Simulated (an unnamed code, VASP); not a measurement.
# Cross-check of CoO between VASP and the unnamed code

Wanted: the spread between two codes on one cell, functional and k mesh. The cell is taken from a series of runs on this material, whose earlier steps may have relaxed, scaled, displaced or heated it; both programs get it as it stands.

Program: the unnamed code. Level of theory: plane waves, with VASP 6.6.1 beside it; PBEsol, DFT+U. Results are calculated unless marked as measured.

## 1. Set-up

The structure is cubic, space group Fm-3m (No. 225). The conventional cell has a = 4.263 Å, b = 4.263 Å, c = 4.263 Å, α = 90.00°, β = 90.00°, γ = 90.00°. Nearest to Co lie 6 O at 2.13 Å. Nearest to O lie 6 Co at 2.13 Å. Farther neighbours and most contacts between anions are not listed.

Structure file:

```cif
data_structure
_symmetry_space_group_name_H-M 'P 1'
_symmetry_Int_Tables_number 1
_cell_length_a 3.0144
_cell_length_b 4.2630
_cell_length_c 5.2211
_cell_angle_alpha 114.095
_cell_angle_beta 106.779
_cell_angle_gamma 90.000
_cell_volume 58.10
loop_
_atom_site_label
_atom_site_type_symbol
_atom_site_fract_x
_atom_site_fract_y
_atom_site_fract_z
_atom_site_occupancy
Co1 Co 0.66667 0.66667 0.33333 1
Co2 Co 0.33333 0.33333 0.66667 1
Co3 Co 0.00000 0.00000 0.00000 1
O4 O 0.66667 0.16667 0.33333 1
O5 O 0.33333 0.83333 0.66667 1
O6 O 0.00000 0.50000 0.00000 1
```

## 2. The unnamed code: single point, PBEsol, DFT+U, pair 1

The unnamed code runs on its default PAW (the set named soft_2) files.

A single point takes one fixed geometry, so differences don't come from the geometry; what else differs is listed under the comparison.

File input.yaml:

```yaml
crystal:
  lattice:
    - [0.0, -2.1315, -2.1315]
    - [-4.263, 0.0, 0.0]
    - [2.1315, 4.263, -2.1315]
  atoms:
    - { symbol: Co, position: [0.666666667, 0.666666667, 0.333333333], spin: 3.0 }
    - { symbol: Co, position: [0.333333333, 0.333333333, 0.666666667], spin: 3.0 }
    - { symbol: Co, position: [0.0, 0.0, 0.0], spin: 3.0 }
    - { symbol: O, position: [0.666666667, 0.166666667, 0.333333333] }
    - { symbol: O, position: [0.333333333, 0.833333333, 0.666666667] }
    - { symbol: O, position: [0.0, 0.5, 0.0] }
magnetization:
  spin_polarized: true
kpoints:
  mp_grid: { grid: [8, 8, 8] }
hamiltonian:
  xc: pbesol
  hubbard:
    sites:
      - { species: Co, l: d, u_eff: 2.31 }
      - { site: 0, l: d, u_eff: 2.31, starting_ns: [{ spin: up, occupation_matrix: co1_major }, { spin: down, occupation_matrix: co1_minor }] }
      - { site: 1, l: d, u_eff: 2.31, starting_ns: [{ spin: up, occupation_matrix: co1_major }, { spin: down, occupation_matrix: co1_minor }] }
      - { site: 2, l: d, u_eff: 2.31, starting_ns: [{ spin: up, occupation_matrix: co1_major }, { spin: down, occupation_matrix: co1_minor }] }
    projectors: ortho-atomic
    occupation_matrices:
      co1_major:
        matrix:
          - [0.996, 0.0, 0.0, 0.0, 0.0]
          - [0.0, 0.998, 0.0, 0.0, 0.0]
          - [0.0, 0.0, 0.998, 0.0, 0.0]
          - [0.0, 0.0, 0.0, 0.996, 0.0]
          - [0.0, 0.0, 0.0, 0.0, 0.998]
      co1_minor:
        matrix:
          - [0.189, -0.062, -0.062, 0.0, -0.125]
          - [-0.062, 0.659, -0.293, -0.108, 0.293]
          - [-0.062, -0.293, 0.659, 0.108, 0.293]
          - [0.0, -0.108, 0.108, 0.189, 0.0]
          - [-0.125, 0.293, 0.293, 0.0, 0.659]
scf:
  occupations: { method: fermi_dirac, width: 0.05 }
output:
  eigenvalues: true
```

Launch:

```bash
> dft run input.yaml --threads 4 --pin off --max-ram 8192MiB --backend cpu --events-out ev --progress --plain --runs-dir out
```

Numbers of over 12 decimals in the logs are rounded to 6 here.

The log of the run:

```text
Warning: crystal.symmetry: narrowed to the stabiliser of the occupation matrices — unitary ops 24 → 6; lowered by the specified shells (site 0, l: d), (site 1, l: d), (site 2, l: d); largest admitted image defect 4.4e-16, smallest excluded 5.3e-4 — at a rounding scale rather than a splitting's, so precision (not physics) most likely lowered the group: (i) a fixed point transcribed at too few decimals — re-emit the block at full precision (to 7 decimals or more, rounded to nearest) from a symmetrised source (a converged report's `n_mat` / `n_mat_spinor`) (of a frozen-density pass: in the run whose state it reads); [rest of the remark cut]
Engine: dft, aarch64-unknown-linux-gnu
Pseudopotentials: kind: paw
Pseudopotential: Co, paw, valence charge 17, recommended cutoff 420 eV (normal), Co.paw
Pseudopotential: O, paw, valence charge 6, recommended cutoff 420 eV (normal), O.paw
Functional definition: PBEsol
  exchange = pbesol_x
  correlation = pbesol_c
Crystal: 6 atoms, lattice volume = 58.104 Å³
Basis set: ecut = 420 eV, 1105 PW (Γ)
Bands: 47, of which v1, the nominal top of the filled ones, is band 35 counted from 1 (34 counted from 0)
Symmetry: 6 space group operations
k-points: 260 of 512
Non-local potential: Co, projectors of the file, l = 0: 3, l = 1: 2, l = 2: 3, l = 3: 1
Non-local potential: O, projectors of the file, l = 0: 2, l = 1: 2, l = 2: 1
PAW form: soft (Blöchl's): semilocal exchange-correlation on the pseudo side does not see the compensation charge
PAW frozen core: Co, regenerated for the run's functional, and the local potential with it (the file was generated under x = pbe(κ = 0.804, μ = 0.219515), c = pbe(β = 0.066725))
PAW frozen core: O, regenerated for the run's functional, and the local potential with it (the file was generated under x = pbe(κ = 0.804, μ = 0.219515), c = pbe(β = 0.066725))
PAW one-centre angular grid: Co, 590 points (default); XC on 64 Gauss nodes
PAW one-centre angular grid: O, 110 points (default); XC on 64 Gauss nodes
Initial density: superposition of atomic densities (chi_scale 0.1, normalization cell, long waves kept (reshape's long-wave potential 0.00 eV rms))
Starting moments: Σ|m| = 9 μB on 3 of 6 sites
Initial wavefunctions: pseudopotential atomic-orbital guess
Functional: x = pbesol(κ = 0.804, μ = 0.123457), c = pbesol(β = 0.046)
SCF iter   1: F=—  HF=-16959.035255 eV  |F-HF|=—  |Δ(HF+E_count)|=         —  Δρ=3.08e-1 (↑9.70e-2 ↓3.08e-1)  dr2=6.72e1  dr2_m=8.74e0  M=5.041 μB ∫|m|=5.043 μB  β_m=0.30  ethr=3.10e-3  ⟨swp⟩=5.3  Hψ=79756  notcnv=0  defer=5
preconditioner: auto → Kerker (q_TF=auto, 2.808 Å⁻¹)  [metal: Δε(μ)=0.002 eV  Ē_g=12.438 eV  σ=0.050 eV  W_gap=0.01  n_scr=20 (ndim 8)  ℏωp=32.7 eV  f_vac=0.000  D(μ)=8.59/eV (n_scr^D=150)]
spin=Collinear: Kerker preconditioning applied to the charge; magnetization (m = ρ↑ − ρ↓) channel mixes plain (no charge-response kernel on spin).
SCF iter   2: F=—  HF=-16954.036358 eV  |F-HF|=—  |Δ(HF+E_count)|=    5.00e0  Δρ=1.14e-1 (↑5.17e-2 ↓1.14e-1)  dr2=3.27e0  dr2_m=2.04e0  M=8.998 μB ∫|m|=9.001 μB  β_m=1.00  ethr=3.10e-3  ⟨swp⟩=3.0  Hψ=54999  notcnv=0  defer=1875
preconditioner: auto → Resta (q_TF=auto, 2.808 Å⁻¹)  ε∞=8.1  [insulator: Δε(μ)=0.322 eV  Ē_g=12.221 eV  σ=0.050 eV  W_gap=0.89  n_scr=20 (ndim 8)  ℏωp=32.7 eV  f_vac=0.000  D(μ)=0.03/eV (n_scr^D=0)  ε∞_Penn≈8.1]
spin=Collinear: Resta preconditioning applied to the charge; magnetization (m = ρ↑ − ρ↓) channel mixes plain (no charge-response kernel on spin).
SCF iter   3: F=—  HF=-16953.761361 eV  |F-HF|=—  |Δ(HF+E_count)|=   2.75e-1  Δρ=4.09e-2 (↑4.09e-2 ↓3.71e-2)  dr2=1.02e0  dr2_m=1.54e-2  M=8.999 μB ∫|m|=9.015 μB  β_m=1.00  ethr=3.10e-3  ⟨swp⟩=2.6  Hψ=43622  notcnv=0  defer=2291
SCF iter   4: F=—  HF=-16954.368070 eV  |F-HF|=—  |Δ(HF+E_count)|=   6.07e-1  Δρ=2.61e-2 (↑1.53e-2 ↓2.61e-2)  dr2=5.71e-1  dr2_m=2.85e-2  M=8.956 μB ∫|m|=8.973 μB  β_m=0.30  ethr=1.48e-3  ⟨swp⟩=2.5  Hψ=48104  notcnv=0  defer=2325
Mixer restart at iter 4: flushing history
spin-set hold released at iteration 4 (site moments contracting): the magnetisation degrees of freedom join the quasi-Newton model from the next iteration; the mixer history was flushed
SCF iter   5: F=—  HF=-16954.458272 eV  |F-HF|=—  |Δ(HF+E_count)|=   9.02e-2  Δρ=8.59e-3 (↑4.25e-3 ↓8.59e-3)  dr2=2.23e-2  dr2_m=7.08e-3  M=8.997 μB ∫|m|=9.019 μB  β_m=0.40  ethr=8.28e-4  ⟨swp⟩=2.2  Hψ=37318  notcnv=0  defer=2329
SCF iter   6: F=—  HF=-16954.645130 eV  |F-HF|=—  |Δ(HF+E_count)|=   1.87e-1  Δρ=5.12e-3 (↑2.60e-3 ↓5.12e-3)  dr2=1.05e-2  dr2_m=2.49e-3  M=8.999 μB ∫|m|=9.023 μB  β_m=0.66  ethr=3.23e-5  ⟨swp⟩=2.0  Hψ=47131  notcnv=0  defer=2364
SCF iter   7: F=—  HF=-16954.721798 eV  |F-HF|=—  |Δ(HF+E_count)|=   7.67e-2  Δρ=1.06e-3 (↑6.53e-4 ↓1.06e-3)  dr2=7.07e-4  dr2_m=7.91e-5  M=9.000 μB ∫|m|=9.025 μB  β_m=0.68  ethr=1.53e-5  ⟨swp⟩=2.0  Hψ=44117  notcnv=0  defer=2364
SCF iter   8: F=—  HF=-16954.721953 eV  |F-HF|=—  |Δ(HF+E_count)|=   1.54e-4  Δρ=6.46e-4 (↑3.83e-4 ↓6.46e-4)  dr2=1.83e-4  dr2_m=3.56e-5  M=9.000 μB ∫|m|=9.025 μB  β_m=0.84  ethr=1.03e-6  ⟨swp⟩=2.5  Hψ=36318  notcnv=0  defer=2364
SCF iter   9: F=—  HF=-16954.722074 eV  |F-HF|=—  |Δ(HF+E_count)|=   1.21e-4  Δρ=4.06e-4 (↑1.36e-4 ↓4.06e-4)  dr2=7.68e-5  dr2_m=1.36e-5  M=9.000 μB ∫|m|=9.025 μB  β_m=0.92  ethr=2.66e-7  ⟨swp⟩=2.4  Hψ=37386  notcnv=0  defer=2364
SCF iter  10: F=—  HF=-16954.722074 eV  |F-HF|=—  |Δ(HF+E_count)|=   7.21e-8  Δρ=8.08e-5 (↑4.37e-5 ↓8.08e-5)  dr2=2.23e-6  dr2_m=1.07e-6  M=9.000 μB ∫|m|=9.025 μB  β_m=0.96  ethr=1.11e-7  ⟨swp⟩=2.2  Hψ=30758  notcnv=0  defer=2364
SCF iter  11: F=-16954.722074 eV  HF=-16954.722074 eV  |F-HF|=1.36e-9  |Δ(HF+E_count)|=   2.61e-7  Δρ=5.73e-6 (↑3.61e-6 ↓5.73e-6)  dr2=3.22e-8  dr2_m=2.90e-9  M=9.000 μB ∫|m|=9.025 μB  ethr=1.45e-10  ⟨swp⟩=7.4  Hψ=96378  notcnv=0
SCF 1 converged in 11 iterations: F = -16954.722074 eV  dr2 = 3.22e-8
  greatest PAW one-centre occupation: 1.004 electrons in one spin orbital (limit 2), on the Co atom at site 2 (counted from 0), in its partial waves of l = 1
SCF converged after 11 iterations
Magnetization: 8.9998 μB (38.9999 up, 30.0001 down)
Absolute magnetization: 9.0218 μB (∫|ρ↑−ρ↓|, with the PAW one-centre terms)
Spin contamination: 0.0113 ħ² per cell (⟨S²⟩ above its minimum at these occupations)
Per-site moments (μB) at R_I (Å): [(2.572187, 0.87924375), (2.572187, 0.879244), (2.572187, 0.87924375), (0.267608, 0.87924375), (0.267608, 0.879244), (0.267608, 0.87924375)]
Free energy (F): -16954.722074 eV
Harris-Foulkes:  -16954.722074 eV  (|F-HF|=1.36e-9)
Internal energy: -16954.722000 eV  (E = F + TS)
E sigma→0 (E₀):  -16954.722037 eV
Entropy (-TS):   -0.000074 eV (-0.012 meV/atom)
Fermi energy:    13.747220 eV
--- Per-component energies (eV) ---
  E_band       = -946.490051
  E_kinetic    = 1849.177853
  E_local      = -10303.842690  (includes V_loc(G=0)·N_el)
  E_nonlocal   = 1549.200379
  E_hartree    = 4219.198229
  E_xc         = -678.616791
  E_vxc        = -876.558472  (∫ρ·V_xc dr)
  E_hubbard    = 1.336119  (on-site DFT+U / exact-exchange correction)
  E_vhub       = -22.765266  (the Hubbard potential's part of the band-sum identity)
  E_paw        = -4915.658527  (= ΣΔE_a)
  E_vpaw       = -1580.100660  (= ΣTr[D̂ρ^β])
  E_aug_tail   = 0.007503  (compensation charges beyond the density's cutoff)
  E_ewald      = -8676.195198
  E_core_change = 0.671121  (= ΣΔE_core)
  E_smearing   = -0.000074  (= −TS)
  E_closure    = 0.000000  (closes the sum)
  Σ components = -16954.722074   (vs F -16954.722074, Δ=0.00e0)
--- Specified on-site occupations, and those of the state reported ---
  electrons in the specified blocks: 22.0230 specified, 22.0239 found
  site 2 (l=d) ↑: largest change of an orbital's occupation 0.0013; electrons 4.9860 specified, 4.9879 found; spectral distance 0.0014
  site 0 (l=d) ↑: largest change of an orbital's occupation 0.0013; electrons 4.9860 specified, 4.9879 found; spectral distance 0.0014
  site 1 (l=d) ↑: largest change of an orbital's occupation 0.0013; electrons 4.9860 specified, 4.9879 found; spectral distance 0.0014
  site 0 (l=d) ↓: largest change of an orbital's occupation 0.0010; electrons 2.3550 specified, 2.3534 found; spectral distance 0.0011
  site 1 (l=d) ↓: largest change of an orbital's occupation 0.0010; electrons 2.3550 specified, 2.3534 found; spectral distance 0.0011
  site 2 (l=d) ↓: largest change of an orbital's occupation 0.0010; electrons 2.3550 specified, 2.3534 found; spectral distance 0.0011
--- Band table (eV; the first three rows and the last of 520) ---
  k-point 0 ↑: bands = [... 31 lower, 10.8076, 10.8077, 11.0187, 11.0187, 11.2047, 11.2047, 12.5187, 12.5187, ... 8 higher]
  k-point 1 ↑: bands = [... 31 lower, 10.8782, 10.8843, 11.0461, 11.0872, 11.0949, 11.3440, 11.8370, 13.0237, ... 8 higher]
  k-point 2 ↑: bands = [... 31 lower, 10.6783, 10.8985, 11.0644, 11.0743, 11.1007, 11.4339, 11.7114, 13.2733, ... 8 higher]
  k-point 259 ↓: bands = [... 31 lower, 14.7988, 15.1365, 15.4473, 15.4473, 16.2599, 16.2599, 17.0014, 17.0014, ... 8 higher]
Occupation matrices written to <dir>
```

It took 21 s on 4 threads of Arm Neoverse V2, shared host; peak memory 1.3 GiB.

(Part 1 of 3 ends here.)

[Lines on the potential files, build, host, timing and source positions are cut from VASP's logs without a mark.]

[Logs are printed without paths, hosts, clocks, repeated set-up lines and the standing remarks that a program may print on its own settings, such as how far it seeks lower states.]

[Hosts, paths, dates, database ids (printed as entryN), source tags and the programs' standing remarks are cut or masked in the printed files.]

[VASP runs that did not converge can be left out without a line of their own.]
